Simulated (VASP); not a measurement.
# A VASP study of Mg3Sb2 (PBE): structure first, properties next, part 4 of 5

Aim: relax Mg3Sb2 with PBE, compute its properties on that cell and hold them against experiment. The start is a cell from a database of measured crystal structures.

VASP 6.6.1; PBE; plane waves and PAW (Mg, Sb).

Still holding for the runs below: The gap is under twice the smearing width, so the edge states are partly filled and the run can't tell a small gap from a semimetal.

So far, gap on the k-mesh (eV): step 2 (full relaxation (PBE)) 0.199; step 3 (second relaxation) 0.199; step 4 (density, ELF and potential (PBE)) 0.199; step 6 (density of states (PBE)) 0.189.

The database entry behind the starting cell differs from later determinations by our own check (about 0.5 % long), so it need not match the best structure at ambient conditions.

## Step 7: Vibrations at Γ (PBE) (continued)

Parts of OUTCAR (step 7):

```text
   k-points           NKPTS =     35   k-points in BZ     NKDIM =     35   number of bands    NBANDS=     14

   NELECT =      16.0000    total number of electrons

  Total        0.0292300      0.0292300     -0.0112780     -0.0000000      0.0000000     -0.0000000
  in kB        0.3519684      0.3519684     -0.1358023     -0.0000000      0.0000000     -0.0000000
  external PRESSURE =       0.1893782 kB  Pullay stress =       0.0000000 kB

 POSITION                                       TOTAL-FORCE (eV/Angst)
 -----------------------------------------------------------------------------------
     -0.00000      2.65332      4.59932         0.000000     -0.000000     -0.006675
      2.29784      1.32666      2.67523        -0.000000      0.000000      0.006675
      0.00000      0.00000      0.00000         0.000000      0.000000      0.000000
     -0.00000      2.65332      1.64084         0.000000      0.000000     -0.006989
      2.29784      1.32666      5.63371         0.000000      0.000000      0.006989
 -----------------------------------------------------------------------------------
    total drift:                               -0.000000      0.000000     -0.000000

 Eigenvectors and eigenvalues of the dynamical matrix
 ----------------------------------------------------

   1 f  =    7.212206 THz    45.315629 2PiTHz  240.573308 cm-1    29.827275 meV
             X         Y         Z           dx          dy          dz
     -0.000000  2.653318  4.599320     0.000000   -0.000000    0.569256
      2.297841  1.326659  2.675226    -0.000000    0.000000    0.569256
      0.000000  0.000000  0.000000     0.000000   -0.000000   -0.564835
     -0.000000  2.653318  1.640840     0.000000   -0.000000   -0.128173
      2.297841  1.326659  5.633707    -0.000000    0.000000   -0.128173

   2 f  =    6.989142 THz    43.914076 2PiTHz  233.132692 cm-1    28.904757 meV
             X         Y         Z           dx          dy          dz
     -0.000000  2.653318  4.599320     0.633315   -0.241237   -0.000000
      2.297841  1.326659  2.675226    -0.633315    0.241237   -0.000000
      0.000000  0.000000  0.000000    -0.000000   -0.000000    0.000000
     -0.000000  2.653318  1.640840     0.188567   -0.071827   -0.000000
      2.297841  1.326659  5.633707    -0.188567    0.071827   -0.000000

   3 f  =    6.989142 THz    43.914076 2PiTHz  233.132692 cm-1    28.904757 meV
             X         Y         Z           dx          dy          dz
     -0.000000  2.653318  4.599320    -0.241237   -0.633315   -0.000000
      2.297841  1.326659  2.675226     0.241237    0.633315   -0.000000
      0.000000  0.000000  0.000000     0.000000   -0.000000    0.000000
     -0.000000  2.653318  1.640840    -0.071827   -0.188567    0.000000
      2.297841  1.326659  5.633707     0.071827    0.188567    0.000000

   4 f  =    6.433444 THz    40.422521 2PiTHz  214.596594 cm-1    26.606575 meV
             X         Y         Z           dx          dy          dz
     -0.000000  2.653318  4.599320    -0.605508    0.230641    0.000000
      2.297841  1.326659  2.675226    -0.605508    0.230641   -0.000000
      0.000000  0.000000  0.000000     0.031329   -0.011933   -0.000000
     -0.000000  2.653318  1.640840     0.263660   -0.100429   -0.000000
      2.297841  1.326659  5.633707     0.263660   -0.100429    0.000000

   5 f  =    6.433444 THz    40.422521 2PiTHz  214.596594 cm-1    26.606575 meV
             X         Y         Z           dx          dy          dz
     -0.000000  2.653318  4.599320     0.230641    0.605508    0.000000
      2.297841  1.326659  2.675226     0.230641    0.605508   -0.000000
      0.000000  0.000000  0.000000    -0.011933   -0.031329   -0.000000
     -0.000000  2.653318  1.640840    -0.100429   -0.263660   -0.000000
      2.297841  1.326659  5.633707    -0.100429   -0.263660    0.000000

   6 f  =    6.294889 THz    39.551957 2PiTHz  209.974911 cm-1    26.033559 meV
             X         Y         Z           dx          dy          dz
[...]
X         Y         Z           dx          dy          dz
     -0.000000  2.653318  4.599320    -0.053723    0.020464   -0.000000
      2.297841  1.326659  2.675226    -0.053723    0.020464    0.000000
      0.000000  0.000000  0.000000     0.897262   -0.341784   -0.000000
     -0.000000  2.653318  1.640840    -0.176686    0.067303   -0.000000
      2.297841  1.326659  5.633707    -0.176686    0.067303    0.000000

   9 f  =    3.576465 THz    22.471589 2PiTHz  119.298015 cm-1    14.791062 meV
             X         Y         Z           dx          dy          dz
     -0.000000  2.653318  4.599320     0.020464    0.053723    0.000000
      2.297841  1.326659  2.675226     0.020464    0.053723    0.000000
      0.000000  0.000000  0.000000    -0.341784   -0.897262    0.000000
     -0.000000  2.653318  1.640840     0.067303    0.176686    0.000000
      2.297841  1.326659  5.633707     0.067303    0.176686   -0.000000

  10 f  =    3.407289 THz    21.408627 2PiTHz  113.654922 cm-1    14.091408 meV
             X         Y         Z           dx          dy          dz
     -0.000000  2.653318  4.599320     0.000000    0.000000    0.090567
      2.297841  1.326659  2.675226    -0.000000    0.000000   -0.090567
      0.000000  0.000000  0.000000     0.000000    0.000000   -0.000000
     -0.000000  2.653318  1.640840    -0.000000    0.000000    0.701283
      2.297841  1.326659  5.633707     0.000000   -0.000000   -0.701283

  11 f  =    2.183691 THz    13.720533 2PiTHz   72.840081 cm-1     9.031015 meV
             X         Y         Z           dx          dy          dz
     -0.000000  2.653318  4.599320     0.188563   -0.071837    0.000000
      2.297841  1.326659  2.675226    -0.188563    0.071837    0.000000
      0.000000  0.000000  0.000000     0.000000    0.000000    0.000000
     -0.000000  2.653318  1.640840    -0.633303    0.241269   -0.000000
      2.297841  1.326659  5.633707     0.633303   -0.241269    0.000000

  12 f  =    2.183691 THz    13.720533 2PiTHz   72.840081 cm-1     9.031015 meV
             X         Y         Z           dx          dy          dz
     -0.000000  2.653318  4.599320    -0.071837   -0.188563   -0.000000
      2.297841  1.326659  2.675226     0.071837    0.188563   -0.000000
      0.000000  0.000000  0.000000     0.000000    0.000000   -0.000000
     -0.000000  2.653318  1.640840     0.241269    0.633303   -0.000000
      2.297841  1.326659  5.633707    -0.241269   -0.633303   -0.000000

  13 f/i=    0.001351 THz     0.008490 2PiTHz    0.045072 cm-1     0.005588 meV
             X         Y         Z           dx          dy          dz
     -0.000000  2.653318  4.599320    -0.000000   -0.000000   -0.277264
      2.297841  1.326659  2.675226    -0.000000   -0.000000   -0.277264
      0.000000  0.000000  0.000000    -0.000000   -0.000000   -0.277396
     -0.000000  2.653318  1.640840    -0.000000   -0.000000   -0.620202
      2.297841  1.326659  5.633707    -0.000000   -0.000000   -0.620202

  14 f/i=    0.001521 THz     0.009558 2PiTHz    0.050741 cm-1     0.006291 meV
             X         Y         Z           dx          dy          dz
     -0.000000  2.653318  4.599320    -0.276676   -0.017610    0.000000
      2.297841  1.326659  2.675226    -0.276676   -0.017610    0.000000
      0.000000  0.000000  0.000000    -0.276895   -0.017624    0.000000
     -0.000000  2.653318  1.640840    -0.618949   -0.039395    0.000000
      2.297841  1.326659  5.633707    -0.618949   -0.039395    0.000000

  15 f/i=    0.001521 THz     0.009558 2PiTHz    0.050741 cm-1     0.006291 meV
             X         Y         Z           dx          dy          dz
     -0.000000  2.653318  4.599320    -0.017610    0.276676   -0.000000
      2.297841  1.326659  2.675226    -0.017610    0.276676   -0.000000
      0.000000  0.000000  0.000000    -0.017624    0.276895   -0.000000
     -0.000000  2.653318  1.640840    -0.039395    0.618949   -0.000000
      2.297841  1.326659  5.633707    -0.039395    0.618949   -0.000000

 ELASTIC MODULI CONTR FROM IONIC RELAXATION (kBar)
 Direction    XX          YY          ZZ          XY          YZ          ZX
 --------------------------------------------------------------------------------
 XX        -149.5063     94.1893     -0.0587      0.0000     85.1651     -0.0000
 YY          94.1893   -149.5063     -0.0587      0.0000    -85.1651      0.0000
 ZZ          -0.0587     -0.0587    -88.8292      0.0000      0.0000     -0.0000
 XY           0.0000      0.0000      0.0000   -121.8478      0.0000     83.7013
 YZ          85.1651    -85.1651      0.0000      0.0000    -90.6281      0.0000
 ZX          -0.0000      0.0000     -0.0000     83.7013      0.0000    -81.2812
 --------------------------------------------------------------------------------

[... 6 parts as in an earlier step ...]

[... 4 further parts left out ...]
```

Energies printed during the response cycles are not total energies of the cell.

This step gave:

* bands: 14
* irreducible k points: 35
* pressure of the cell: 0.01894 GPa
* largest force of the cell: 0.006989 eV/Å
* Fermi energy: 4.443 eV
* conduction bottom at k: 0, 0.375, 0.25
* gap on the k-mesh: 0.2229 eV
* least direct gap on the k-mesh: 1.010 eV

Transverse limit, no LO-TO splitting. Modes at Γ, with each element's share of the kinetic energy:

```
mode  frequency (cm⁻¹)  symmetry  Mg %  Sb %
   1              -0.1  acoustic    23    77
   2              -0.1  acoustic    23    77
   3               0.0  acoustic    23    77
   4              72.8        Eg     8    92
   5              72.8        Eg     8    92
   6             113.7       A1g     2    98
   7             119.3        Eu    93     7
   8             119.3        Eu    93     7
   9             138.3       A2u    80    20
  10             210.0       A1g    98     2
  11             214.6        Eu    84    16
  12             214.6        Eu    84    16
  13             233.1        Eg    92     8
  14             233.1        Eg    92     8
  15             240.6       A2u    97     3
```

Displacements in mode 5 (72.8 cm⁻¹), the largest set to 1:
```
Mg1  0.67 -0.25  0.00
Mg2 -0.67  0.25  0.00
Mg3  0.00  0.00  0.00
Sb4 -1.00  0.38  0.00
Sb5  1.00 -0.38  0.00
```

Displacements in mode 15 (240.6 cm⁻¹), the largest set to 1:
```
Mg1  0.00  0.00  1.00
Mg2  0.00  0.00  1.00
Mg3  0.00  0.00 -0.99
Sb4  0.00  0.00 -0.10
Sb5  0.00  0.00 -0.10
```

The three acoustic modes lie within 0.1 cm⁻¹ of zero, and all others are real. By the characters of their eigenvectors the optical modes sort into (cm⁻¹) Raman active: Eg 73, A1g 114, A1g 210, Eg 233; infrared active: Eu 119, A2u 138, Eu 215, A2u 241. With a centre of inversion no mode is active in both.

## Step 8: Volume scan with PBE, volume scale 0.94

An equation of state needs energies on both sides of the minimum, all on one mesh and cutoff.

Input file INCAR:

```
SYSTEM = Mg3Sb2
PREC = Accurate
ENCUT = 400
EDIFF = 1E-06
NELM = 100
ISMEAR = 1
SIGMA = 0.2
LREAL = .FALSE.
ALGO = Normal
GGA = PE
NBANDS = 14
LORBIT = 11
LWAVE = .FALSE.
LCHARG = .FALSE.
KPAR = 4
ISIF = 2
```

Input file POSCAR:

```
Mg3Sb2
1.0
    4.5018656547      0.0000000000      0.0000000000
   -2.2509328274      3.8987300214      0.0000000000
    0.0000000000      0.0000000000      7.1260447439
Mg Sb
3 2
Direct
    0.3333333333      0.6666666667      0.6322484047
    0.6666666667      0.3333333333      0.3677515953
    0.0000000000      0.0000000000      0.0000000000
    0.3333333333      0.6666666667      0.2255590137
    0.6666666667      0.3333333333      0.7744409863
```

Input file KPOINTS:

```
Automatic mesh
0
Gamma
6 6 3
0 0 0
```

PAW data sets: Mg and Sb (PBE family, release 64).

Launch:

```sh
> mpirun -np 4 vasp_std
```

Log:

```text
[... set-up lines as in an earlier step ...]
 entering main loop
       N       E                     dE             d eps       ncg     rms          rms(c)
DAV:   1     0.391050321354E+02    0.39105E+02   -0.44408E+03   476   0.694E+02
DAV:   2    -0.121923426285E+02   -0.51297E+02   -0.46590E+02   602   0.115E+02
DAV:   3    -0.150718200959E+02   -0.28795E+01   -0.28184E+01   638   0.285E+01
DAV:   4    -0.151079279519E+02   -0.36108E-01   -0.36077E-01   560   0.380E+00
DAV:   5    -0.151085126906E+02   -0.58474E-03   -0.58473E-03   632   0.553E-01    0.454E+00
DAV:   6    -0.146420515684E+02    0.46646E+00   -0.54958E-01   566   0.320E+00    0.282E+00
DAV:   7    -0.145420249551E+02    0.10003E+00   -0.42546E-01   602   0.290E+00    0.106E+00
DAV:   8    -0.145411025804E+02    0.92237E-03   -0.22407E-02   524   0.834E-01    0.602E-02
DAV:   9    -0.145410587130E+02    0.43867E-04   -0.54592E-04   632   0.163E-01    0.363E-02
DAV:  10    -0.145411065812E+02   -0.47868E-04   -0.74601E-05   560   0.515E-02    0.113E-02
DAV:  11    -0.145411171726E+02   -0.10591E-04   -0.17700E-05   554   0.232E-02    0.608E-03
DAV:  12    -0.145411179973E+02   -0.82470E-06   -0.37430E-06   590   0.939E-03
   1 F= -.14541118E+02 E0= -.14541846E+02  d E =0.218304E-02
```

Wall time 7.2 s (4 MPI ranks of Intel Xeon Platinum 8488C (Sapphire Rapids), shared host); peak memory 0.76 GiB.

Parts of OUTCAR (step 8):

```text
   ENCUT  =  400.0 eV  29.40 Ry    5.42 a.u.   7.34  7.34 11.62*2*pi/ulx,y,z

   NELECT =      16.0000    total number of electrons

 E-fermi :   4.9826

 k-point     1 :       0.0000    0.0000    0.0000
  band No.  band energies     occupation
    ...
      4       3.7207      2.00000
      5       3.7207      2.00000
      6       4.4656      2.00157
      7       4.4656      2.00157
      8       4.8915      1.68958
      9       6.1865     -0.00000
     10       6.2287     -0.00000
     11       7.9421     -0.00000
     12       7.9421     -0.00000
     13       8.7312     -0.00000
    ...

  Total        2.4891015      2.4891015      2.3580893     -0.0000000      0.0000000     -0.0000000
  in kB       31.8851853     31.8851853     30.2069307     -0.0000000      0.0000000     -0.0000000
  external PRESSURE =      31.3257671 kB  Pullay stress =       0.0000000 kB

 POSITION                                       TOTAL-FORCE (eV/Angst)
 -----------------------------------------------------------------------------------
     -0.00000      2.59915      4.50543         0.000000     -0.000000     -0.021093
      2.25093      1.29958      2.62061        -0.000000      0.000000      0.021093
      0.00000      0.00000      0.00000         0.000000      0.000000      0.000000
     -0.00000      2.59915      1.60734         0.000000     -0.000000     -0.145314
      2.25093      1.29958      5.51870        -0.000000      0.000000      0.145314
 -----------------------------------------------------------------------------------
    total drift:                               -0.000000      0.000000     -0.000000

  FREE ENERGIE OF THE ION-ELECTRON SYSTEM (eV)
  ---------------------------------------------------
  free  energy   TOTEN  =       -14.5411179973 eV

  energy  without entropy=      -14.5433010344  energy(sigma->0) =      -14.54184568

[... 3 parts as in an earlier step ...]

[... 13 further parts left out ...]
```

The scan keeps the cell's shape and the fractional positions fixed.

This step gave:

```
electronic steps               : 12
irreducible k points           : 17
free energy (TOTEN)            : -14.54 eV
energy at zero smearing        : -14.54 eV
Fermi energy                   : 4.983 eV
pressure                       : 3.133 GPa
conduction bottom at k         : 0.3333, 0.3333, 0
gap on the k-mesh              : 0.1731 eV
least direct gap on the k-mesh : 1.295 eV
```

Force by atom:

```
atom  x (eV/Å)  y (eV/Å)  z (eV/Å)   size
 Mg1     0.000     0.000    -0.021  0.021
 Mg2     0.000     0.000     0.021  0.021
 Mg3     0.000     0.000     0.000  0.000
 Sb4     0.000     0.000    -0.145  0.145
 Sb5     0.000     0.000     0.145  0.145
```

The pressure here is 3.13 GPa.

## Step 9: Volume scan with PBE, volume scale 0.96

INCAR is that of step 8.

POSCAR, as its differences from that of step 8:

```diff
@@ -2,5 +2,5 @@
 1.0
-    4.5018656547      0.0000000000      0.0000000000
-   -2.2509328274      3.8987300214      0.0000000000
-    0.0000000000      0.0000000000      7.1260447439
+    4.5335699785      0.0000000000      0.0000000000
+   -2.2667849893      3.9261867712      0.0000000000
+    0.0000000000      0.0000000000      7.1762298110
 Mg Sb
```

KPOINTS is that of step 8.

Launch:

```sh
> mpirun -np 4 vasp_std
```

Log:

```text
[... set-up lines as in an earlier step ...]
 entering main loop
       N       E                     dE             d eps       ncg     rms          rms(c)
DAV:   1     0.392332999477E+02    0.39233E+02   -0.45415E+03   476   0.699E+02
DAV:   2    -0.120174882261E+02   -0.51251E+02   -0.46045E+02   614   0.114E+02
DAV:   3    -0.151230282920E+02   -0.31055E+01   -0.30635E+01   626   0.300E+01
DAV:   4    -0.151622923114E+02   -0.39264E-01   -0.39257E-01   590   0.403E+00
DAV:   5    -0.151629346499E+02   -0.64234E-03   -0.64232E-03   620   0.593E-01    0.448E+00
DAV:   6    -0.146854819046E+02    0.47745E+00   -0.56747E-01   584   0.324E+00    0.276E+00
DAV:   7    -0.145844510507E+02    0.10103E+00   -0.42894E-01   608   0.289E+00    0.105E+00
DAV:   8    -0.145835905102E+02    0.86054E-03   -0.22933E-02   524   0.841E-01    0.624E-02
DAV:   9    -0.145835216657E+02    0.68845E-04   -0.61205E-04   644   0.170E-01    0.387E-02
DAV:  10    -0.145835730158E+02   -0.51350E-04   -0.79914E-05   554   0.532E-02    0.123E-02
DAV:  11    -0.145835872796E+02   -0.14264E-04   -0.22650E-05   524   0.258E-02    0.673E-03
DAV:  12    -0.145835879946E+02   -0.71507E-06   -0.49654E-06   632   0.106E-02
   1 F= -.14583588E+02 E0= -.14584256E+02  d E =0.200487E-02
```

The job ended after 7.8 s (4 MPI ranks; peak memory 0.76 GiB).

Parts of OUTCAR (step 9):

```text
   ENCUT  =  400.0 eV  29.40 Ry    5.42 a.u.   7.39  7.39 11.70*2*pi/ulx,y,z

   NELECT =      16.0000    total number of electrons

 E-fermi :   4.7911

 k-point     1 :       0.0000    0.0000    0.0000
  band No.  band energies     occupation
    ...
      4       3.5658      2.00000
      5       3.5658      2.00000
      6       4.2924      2.00238
      7       4.2924      2.00238
      8       4.7056      1.65534
      9       5.9284     -0.00000
     10       5.9605     -0.00000
     11       7.7480     -0.00000
     12       7.7480     -0.00000
     13       8.5370     -0.00000
    ...

  Total        1.6133767      1.6133767      1.5223860     -0.0000000      0.0000000      0.0000000
  in kB       20.2366561     20.2366561     19.0953549     -0.0000000      0.0000000      0.0000000
  external PRESSURE =      19.8562224 kB  Pullay stress =       0.0000000 kB

 POSITION                                       TOTAL-FORCE (eV/Angst)
 -----------------------------------------------------------------------------------
     -0.00000      2.61746      4.53716        -0.000000     -0.000000     -0.014270
      2.26678      1.30873      2.63907         0.000000      0.000000      0.014270
      0.00000      0.00000      0.00000         0.000000      0.000000     -0.000000
     -0.00000      2.61746      1.61866         0.000000      0.000000     -0.091870
      2.26678      1.30873      5.55757        -0.000000     -0.000000      0.091870
 -----------------------------------------------------------------------------------
    total drift:                               -0.000000      0.000000     -0.000000

  FREE ENERGIE OF THE ION-ELECTRON SYSTEM (eV)
  ---------------------------------------------------
  free  energy   TOTEN  =       -14.5835879946 eV

  energy  without entropy=      -14.5855928685  energy(sigma->0) =      -14.58425629

[... 3 parts as in an earlier step ...]

[... 13 further parts left out ...]
```

Numbers from this step:

| Quantity | Value |
| --- | --- |
| free energy (TOTEN) | -14.58 eV |
| energy at zero smearing | -14.58 eV |
| Fermi energy | 4.791 eV |
| pressure | 1.986 GPa |
| gap on the k-mesh | 0.1998 eV |
| least direct gap on the k-mesh | 1.223 eV |

Force by atom:

```
atom  x (eV/Å)  y (eV/Å)  z (eV/Å)    size
 Mg1    0.0000    0.0000   -0.0143  0.0143
 Mg2    0.0000    0.0000    0.0143  0.0143
 Mg3    0.0000    0.0000    0.0000  0.0000
 Sb4    0.0000    0.0000   -0.0919  0.0919
 Sb5    0.0000    0.0000    0.0919  0.0919
```

The pressure falls from 3.13 to 1.99 GPa.

The run ends at a pressure of 1.99 GPa, with forces up to 0.092 eV/Å.

(Continued in part 5 of 5.)

[Lines on the potential files, build, host, timing and source positions are cut from VASP's logs without a mark.]

[Logs are printed without paths, hosts, clocks, repeated set-up lines and the standing remarks that a program may print on its own settings, such as how far it seeks lower states.]

[Hosts, paths, dates, database ids (printed as entryN), source tags and the programs' standing remarks are cut or masked in the printed files.]

[A measured line is paired with the nearest computed mode of its activity, which favours agreement.]

[In band tables of VASP the shares of atoms and orbitals are scaled to a sum of 1 inside the atoms' spheres.]
